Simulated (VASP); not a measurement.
# Dynamics of Ba2H3NO6 at finite temperature

How do the atoms of Ba2H3NO6 move at these temperatures? The start is a cell from a database of measured crystal structures.

Calculated with VASP 6.6.1; PBE with D3(BJ); plane waves and PAW (Ba_sv, O, N, H).

Report form: the programs' logs are mostly left out.

## 1. The structure

It takes space group P-62m (No. 189, hexagonal). The conventional cell has a = 6.907 Å, b = 6.907 Å, c = 3.803 Å, α = 90.00°, β = 90.00°, γ = 120.00°. Nearest to Ba lie 9 O at 2.78 to 2.98 Å and 6 H at 2.99 Å. Nearest to O lie 1 H at 0.81 Å and 4 Ba at 2.78 Å. Nearest to O lie 1 N at 1.24 Å and 4 H at 2.75 Å and 2 Ba at 2.98 Å. Nearest to N lie 3 O at 1.24 Å. H has 5 O at 0.81 to 2.75 Å and 2 N at 2.97 Å and 4 Ba at 2.99 Å nearest. Farther neighbours and most contacts between anions are not listed.

## 2. Relax the host

The later steps need the crystal at this functional's own lattice; a raised cutoff keeps the stress reliable while the cell changes.

INCAR

```
SYSTEM = Ba2H3NO6
PREC = Normal
ENCUT = 520
EDIFF = 1E-05
NELM = 120
ISMEAR = 0
SIGMA = 0.1
LREAL = Auto
ALGO = Fast
GGA = PE
IVDW = 12
NBANDS = 44
LORBIT = 11
LWAVE = .FALSE.
LCHARG = .FALSE.
KPAR = 4
LASPH = .TRUE.
IBRION = 2
NSW = 40
ISIF = 3
EDIFFG = -0.03
POTIM = 0.4
```

POSCAR

```
Ba2H3NO6
1.0
    6.9069000000      0.0000000000      0.0000000000
   -3.4534500000      5.9815508614      0.0000000000
    0.0000000000      0.0000000000      3.8028000000
Ba O N H
2 6 1 3
Direct
    0.6666666667      0.3333333333      0.0000000000
    0.3333333333      0.6666666667      0.0000000000
    0.0000000000      0.4486000000      0.5000000000
    0.5514000000      0.5514000000      0.5000000000
    0.4486000000      0.0000000000      0.5000000000
    0.8204000000      0.0000000000      0.0000000000
    0.0000000000      0.8204000000      0.0000000000
    0.1796000000      0.1796000000      0.0000000000
    0.0000000000      0.0000000000      0.0000000000
    0.0000000000      0.3310000000      0.5000000000
    0.6690000000      0.6690000000      0.5000000000
    0.3310000000      0.0000000000      0.5000000000
```

KPOINTS

```
Automatic mesh
0
Gamma
3 3 4
0 0 0
```

Potentials, in the order of the species: Ba_sv, O, N and H (PBE family, release 64).

Started as:

```bash
$ mpirun -np 4 vasp_std
```

Run time: 2.3 min. Hardware: 4 MPI ranks of Intel Xeon 6975P-C (Granite Rapids), shared host; peak memory 0.97 GiB.

The gap is read on the k-mesh alone, so it is an upper bound where the band edges lie off the mesh. Harder data sets than Ba_sv exist (the GW ones), and pressures, volumes and forces can shift noticeably with them. The run keeps the 12 symmetry operations of its start, so it cannot find a distortion of lower symmetry.

The steps of the relaxation (22 of 35):

```csv
step,energy less that of the first step (eV),largest force (eV/Å),pressure (GPa),volume (Å³)
1,0.0000,14.9429,15.74,157.11
3,9.2832,4.5095,-13.92,176.44
4,5.9358,4.7123,-12.63,171.82
6,-2.7236,2.6994,-2.02,160.72
7,-2.9639,1.2586,3.09,158.91
9,-3.0110,0.5353,1.48,159.40
11,-3.0068,0.9251,-0.63,161.29
12,-3.0227,0.1524,0.54,160.24
14,-3.0317,0.2348,-0.28,162.74
16,-3.0332,0.1047,-0.15,162.99
17,-3.0341,0.1096,-0.16,162.97
19,-3.0384,0.3012,-0.50,162.78
20,-3.0387,0.2935,-0.54,162.76
22,-3.0414,0.2322,-0.41,162.58
24,-3.0479,0.0673,-0.19,161.83
25,-3.0458,0.2500,0.12,160.84
27,-3.0487,0.1212,-0.06,161.45
29,-3.0492,0.0668,0.03,161.33
30,-3.0492,0.0682,0.05,161.27
32,-3.0492,0.0706,0.07,161.24
33,-3.0492,0.0693,0.10,161.26
35,-3.0493,0.0120,0.01,161.29
```

```csv
"conventional cell, symmetrised",before,after,change
a (Å),6.907,6.986,+1.1 %
b (Å),6.907,6.986,+1.1 %
c (Å),3.803,3.816,+0.3 %
volume (Å³/atom),13.09,13.44,+2.7 %
```

The atoms that moved most (Å, as changes of fractional coordinates times the final cell):

```csv
atom,dx,dy,dz,length
H10,0.081,-0.141,0.000,0.163
H11,0.081,0.141,0.000,0.163
H12,-0.163,0.000,0.000,0.163
O7,0.007,-0.012,0.000,0.013
O8,0.007,0.012,0.000,0.013
O6,-0.013,0.000,0.000,0.013
O3,0.004,-0.008,0.000,0.009
O4,0.004,0.008,0.000,0.009
```

The relaxed structure:

```xyz
12
Lattice="6.9861 0.0000 0.0000 -3.4931 6.0502 0.0000 0.0000 0.0000 3.8159" Properties=species:S:1:pos:R:3 pbc="T T T"
Ba    3.4931    2.0167    0.0000
Ba    0.0000    4.0334    0.0000
O    -1.5626    2.7066    1.9079
O     1.9304    3.3436    1.9079
O     3.1253    0.0000    1.9079
O     5.7181    0.0000    0.0000
O    -2.8590    4.9520    0.0000
O     0.6340    1.0982    0.0000
N     0.0000    0.0000    0.0000
H    -1.0748    1.8616    1.9079
H     2.4183    4.1886    1.9079
H     2.1496    0.0000    1.9079
```

A gap read on the k-mesh alone can miss the band edges.

This step gave:

| Property | Result |
| --- | --- |
| electronic cycles | 221 |
| electrons | 64 |
| free energy (TOTEN) | -71.8602 eV |
| Fermi energy | 0.5796 eV |
| labelled metallic, from the levels on this mesh | no |
| gap on the k-mesh | 2.713 eV |
| least direct gap on the k-mesh | 2.713 eV |

The run ended after 35 ionic steps, 3.049 eV below its first step, once forces and stress met EDIFFG = -0.03.

## 3. Molecular dynamics

System of this step: Ba2H3NO6. The structure is hexagonal, space group P-62m (No. 189). The conventional cell has a = 6.986 Å, b = 6.986 Å, c = 3.816 Å, α = 90.00°, β = 90.00°, γ = 120.00°. Nearest to Ba lie 9 O at 2.80 to 3.00 Å and 6 H at 3.08 Å. O has 1 H at 0.98 Å and 4 Ba at 2.80 Å nearest. Nearest to O lie 1 N at 1.27 Å and 4 H at 2.67 Å and 2 Ba at 3.00 Å. Nearest to N lie 3 O at 1.27 Å. Nearest to H lie 5 O at 0.98 to 2.67 Å and 2 N at 2.87 Å and 4 Ba at 3.08 Å. Farther neighbours and most contacts between anions are not listed.

Few k-points, a looser threshold and, at fixed cell, a modest cutoff make many steps affordable, at some cost in the accuracy of forces and more in that of pressure. The electronic smearing is set to the highest ionic temperature of the stage, and to no less than 300 K.

INCAR

```
SYSTEM = Ba2H3NO6
PREC = Normal
ENCUT = 340
EDIFF = 1E-04
NELM = 120
ISMEAR = -1
SIGMA = 0.0259
LREAL = Auto
ALGO = VeryFast
GGA = PE
IVDW = 12
NBANDS = 88
LWAVE = .FALSE.
LCHARG = .FALSE.
NCORE = 4
LASPH = .TRUE.
IBRION = 0
NSW = 350
POTIM = 0.5
TEBEG = 300
TEEND = 300
ISYM = 0
ISIF = 2
NELMIN = 4
MAXMIX = 40
NBLOCK = 1
RANDOM_SEED = 940076 0 0
NWRITE = 1
MDALGO = 2
SMASS = 1
```

POSCAR

```
Ba2H3NO6
1.0
    6.9861299790      0.0000000000      0.0000000000
   -3.4930649895      6.0501660359      0.0000000000
    0.0000000000      0.0000000000      7.6317529684
Ba O N H
4 12 2 6
Direct
    0.6666666667      0.3333333333      0.0000000000
    0.6666666667      0.3333333333      0.5000000000
    0.3333333333      0.6666666667      0.0000000000
    0.3333333333      0.6666666667      0.5000000000
    0.0000000000      0.4473519017      0.2500000000
    0.0000000000      0.4473519017      0.7500000000
    0.5526480983      0.5526480983      0.2500000000
    0.5526480983      0.5526480983      0.7500000000
    0.4473519017      0.0000000000      0.2500000000
    0.4473519017      0.0000000000      0.7500000000
    0.8184880612      0.0000000000      0.0000000000
    0.8184880612      0.0000000000      0.5000000000
    0.0000000000      0.8184880612      0.0000000000
    0.0000000000      0.8184880612      0.5000000000
    0.1815119388      0.1815119388      0.0000000000
    0.1815119388      0.1815119388      0.5000000000
    0.0000000000      0.0000000000      0.0000000000
    0.0000000000      0.0000000000      0.5000000000
    0.0000000000      0.3076924468      0.2500000000
    0.0000000000      0.3076924468      0.7500000000
    0.6923075532      0.6923075532      0.2500000000
    0.6923075532      0.6923075532      0.7500000000
    0.3076924468      0.0000000000      0.2500000000
    0.3076924468      0.0000000000      0.7500000000
```

KPOINTS

```
Automatic mesh
0
Gamma
1 1 1
0 0 0
```

Started as:

```bash
$ mpirun -np 4 vasp_gam
```

Run time: 6.9 min. Hardware: 4 MPI ranks; peak memory 0.66 GiB; 26 min of CPU time.

The trajectory, sampled:

```csv
time (fs),T (K),potential (meV/atom),conserved (meV/atom)
0.5,300,0.0,0.00
12.0,216,10.6,0.09
24.0,187,14.9,0.04
35.5,137,22.5,0.04
47.0,165,21.0,0.03
58.5,213,18.8,0.00
70.5,216,23.9,0.03
82.0,249,26.3,-0.07
93.5,194,39.2,-0.02
105.0,209,43.6,-0.13
117.0,244,47.5,-0.12
128.5,464,33.2,-0.16
140.0,540,38.4,-0.20
151.5,502,55.4,-0.23
163.5,370,78.8,-0.33
175.0,425,76.3,-0.26
```

Mean square displacement at the end: Ba 0.047 Å², O 0.16 Å², N 0.015 Å², H 0.15 Å².

Positions (Å) and forces (eV/Å) at 175.0 fs:

```xyz
24
Lattice="6.986 0.000 0.000 -3.493 6.050 0.000 0.000 0.000 7.632" Properties=species:S:1:pos:R:3:forces:R:3 pbc="T T T"
Ba    3.343    1.994    7.576   -0.212   -0.466    0.394
Ba    3.729    2.067    3.924   -1.287   -0.636   -0.674
Ba   -0.142    4.062    7.555    0.499    0.826    0.625
Ba    0.159    3.836    3.847   -0.525    1.486    0.353
O     5.004    2.933    1.683    0.092    0.778    0.188
O    -1.729    3.035    5.696    0.608   -0.668    0.623
O     1.640    3.310    1.995    2.210    1.429   -0.688
O     2.095    3.424    5.848    0.007    1.416   -0.391
O    -0.470    5.969    1.786    0.292    0.131    0.011
O     2.852    0.099    5.613   -0.621   -0.612   -0.073
O     5.847    0.172    6.961    0.963    0.201    0.596
O     2.300    5.947    3.682    0.949    0.038    0.194
O     3.788    5.173    0.695   -0.367   -0.328   -0.321
O    -2.683    4.986    4.034   -1.022    1.004   -0.219
O     0.786    1.169    0.045   -2.071   -0.990   -0.416
O     0.632    1.142    3.836    0.107   -0.016    0.055
N    -0.034    0.127    0.017    0.597    1.499    0.021
N    -3.396    6.050    3.863   -0.752   -1.017   -0.443
H     5.583    2.199    1.847    0.958   -1.396    0.048
H    -1.208    2.258    6.001   -0.198   -0.335   -0.221
H     2.276    4.122    2.024   -1.285   -1.518   -0.268
H     2.526    4.330    5.900   -0.600   -1.063   -0.117
H     2.057    0.036    1.694    0.124   -0.175    0.218
H    -1.568    5.888    5.313    1.533    0.416    0.469
```

This step gave:

```
electronic cycles                          : 1418
electrons                                  : 128
mean temperature over the second half      : 361.2 K
mean potential energy over the second half : -5.941 eV/atom
drift of conserved energy                  : -2.999 meV/atom/ps
```

The pair distribution g(r) has structure finer than the step of the table below, so its rows give means over 0.25 Å, whole bins alone (the curve runs from 0.0429 to 5.96 Å). Peaks (Å: height): O-O 2.186: 3.28, 3.471: 2.37, 5.186: 2.28; O-H 0.986: 24.2; O-Ba 2.871: 5.47; H-H 3.729: 2.39, 3.986: 2.84, 4.157: 2.59, 4.329: 2.41; H-Ba 3.129: 5.57, 4.757: 1.92.

Second half of the stage. The pair distribution g(r) by r; means over each step:

```csv
r (Å),O-O,O-H,O-Ba,H-H,H-Ba,Ba-Ba
0.50,0,0,0,0,0,0
0.75,0,0.178,0,0,0,0
1.00,0,8.68,0,0,0,0
1.25,0,0.0133,0,0,0,0
1.50,0,0,0,0,0,0
1.75,0,0.117,0,0,0,0
2.00,0.242,0.620,0,0,0,0
2.25,1.52,0.870,0.0207,0,0,0
2.50,0.0253,1.07,0.913,0,0.0358,0
2.75,0.386,0.997,4.01,0,1.48,0
3.00,1.12,1.08,3.16,0,4.82,0
3.25,1.92,1.06,0.989,0.356,3.75,0
3.50,2.21,0.887,0.173,1.46,0.685,0.0110
3.75,1.40,1.21,0,1.70,0.0116,2.92
4.00,0.596,1.23,0.417,2.19,0,4.01
4.25,0.267,1.35,0.886,2.16,0.00678,1.28
4.50,0.424,0.791,0.718,0.824,0.292,0
4.75,0.768,0.481,0.776,0.0637,1.49,0
5.00,1.28,0.611,1.14,0.694,1.55,0.00795
5.25,2.01,0.690,1.34,1.51,0.674,1.15
5.50,0.952,1.15,1.59,1.69,0.197,1.81
5.75,0.506,1.65,1.39,1.70,0.250,1.89
```

From every step, with the plain mean of all displacements taken off; figures from the saved frames alone differ a little. Mean square displacement against time:

```csv
time (fs),Ba (Å²),O (Å²),N (Å²),H (Å²)
5,3.3e-4,0.00137,5.7e-4,0.00780
10,0.00117,0.00477,0.00157,0.024
15,0.002,0.0098,0.0032,0.0327
20,0.00310,0.0158,0.00480,0.0355
25,0.0038,0.0222,0.0057,0.0326
30,0.0049,0.0286,0.00737,0.0486
35,0.00587,0.0353,0.00927,0.0638
40,0.0073,0.0409,0.0124,0.0792
45,0.0089,0.046,0.0161,0.0738
50,0.0108,0.0506,0.0192,0.0583
55,0.0130,0.0546,0.0224,0.0509
60,0.0151,0.0592,0.0258,0.0441
65,0.0175,0.0646,0.0295,0.0542
70,0.0191,0.0723,0.0343,0.0482
75,0.0209,0.0807,0.0391,0.0542
80,0.0220,0.0906,0.0468,0.0554
85,0.0235,0.100,0.0542,0.0736
90,0.0250,0.109,0.0602,0.0844
95,0.0266,0.118,0.0630,0.0822
100,0.0284,0.125,0.0632,0.0730
105,0.0301,0.131,0.0644,0.0678
110,0.0324,0.134,0.0634,0.0795
115,0.0334,0.136,0.0627,0.0886
120,0.0349,0.135,0.0574,0.0922
125,0.0347,0.134,0.0518,0.0864
130,0.0356,0.134,0.0455,0.0989
135,0.0366,0.135,0.0407,0.107
140,0.0395,0.137,0.0346,0.105
145,0.0446,0.140,0.0302,0.0833
150,0.0511,0.143,0.0260,0.0624
155,0.0595,0.147,0.0237,0.0685
160,0.0636,0.151,0.0238,0.0811
165,0.0676,0.153,0.0251,0.102
170,0.0655,0.154,0.023,0.105
```

## 4. Results

```
stage 1 (nose, 300 to 300 K) : mean temperature over the second half 361 K
```

What this shows: Over the second half of the last stage the temperature averages 361 K, against a target of 300 K at its end. The stage lasts 174 fs, and over its second half the mean square displacements average 0.042 Å² for Ba, 0.14 Å² for O, 0.044 Å² for N and 0.087 Å² for H. In the last stage some displacements still grow at the end, so the places and amplitudes are not settled. The run is short and the cell small, so averages carry sampling noise and a crystal can overheat past its melting point. The potential energy still drifts in the second half, so the averages are not those of equilibrium. The mean temperature lies 20 % over its target: the short run had not settled, so its averages are not those of equilibrium. Pair distances beyond half the cell's width count periodic images.

[Lines on the potential files, build, host, timing and source positions are cut from VASP's logs without a mark.]

[Logs are printed without paths, hosts, clocks, repeated set-up lines and the standing remarks that a program may print on its own settings, such as how far it seeks lower states.]

[Hosts, paths, dates, database ids (printed as entryN), source tags and the programs' standing remarks are cut or masked in the printed files.]

[Runs that stopped without an error message from VASP are left out.]
